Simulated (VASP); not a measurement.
The system is SrMg.

```
Sr Mg
1.0
     4.17278    0.00000    0.00000
    -2.08639    3.61374    0.00000
     0.00000    0.00000   16.00879
Sr Mg
3 3
Direct
  0.00000 0.00000 0.31727
  0.66667 0.33333 0.53224
  0.00000 0.00000 0.98261
  0.66667 0.33333 0.15087
  0.00000 0.00000 0.69930
  0.66667 0.33333 0.81771
```

The cell comes from a database or a generator and needn't be the stable form of this composition.

```yaml
Program: VASP 6.6.1
Task: single point
Functional: PBE
Potentials_or_basis: VASP PAW PBE potentials, release 64 (Sr_sv, Mg)
Cutoff: 520 eV
k_mesh: 7 × 7 × 2
Occupations: fermi-dirac, width 0.05 eV
Spin: no spin polarisation
```

On this cell: pressure 0.2 GPa; largest force 0.101 eV/Å; band gap on the k mesh none (metal or under the smearing width).

The same run follows on a disturbed copy (atoms moved at random, drawn with an rms of 0.05 Å):

```
Sr Mg
1.0
     4.17278    0.00000    0.00000
    -2.08639    3.61374    0.00000
     0.00000    0.00000   16.00879
Sr Mg
3 3
Direct
  0.99980 0.00298 0.31768
  0.66116 0.32628 0.53199
  0.99136 0.99599 0.98550
  0.66061 0.32428 0.15051
  0.00500 0.00101 0.69930
  0.67405 0.34542 0.81810
```

Question: What changes?

Answer: The energy (extrapolated to zero smearing) moves by +1.2 meV/atom; pressure 0.2 GPa; largest force 0.120 eV/Å; band gap on the k mesh none (metal or under the smearing width).

Forces on the atoms (eV/Å):
```
Sr   0.001 -0.028 -0.059
Sr   0.015  0.020  0.118
Sr   0.026  0.019 -0.112
Mg  -0.013  0.032  0.061
Mg  -0.024  0.021 -0.003
Mg  -0.005 -0.065 -0.005
```

Stress tensor (GPa, compression positive):
```
-0.13  0.00 -0.01
 0.00 -0.12 -0.02
-0.01 -0.02  0.75
```

Time and hardware: of two timed runs behind this (PBE single point; inputs of 6 atoms), the shorter needed 65 s of wall time and the longer 3.3 min, on one MPI rank of Intel Xeon 6975P-C (Granite Rapids). Launch command: `mpirun -np 1 vasp_std > vasp.out`. The hosts were shared, so the times are rough.
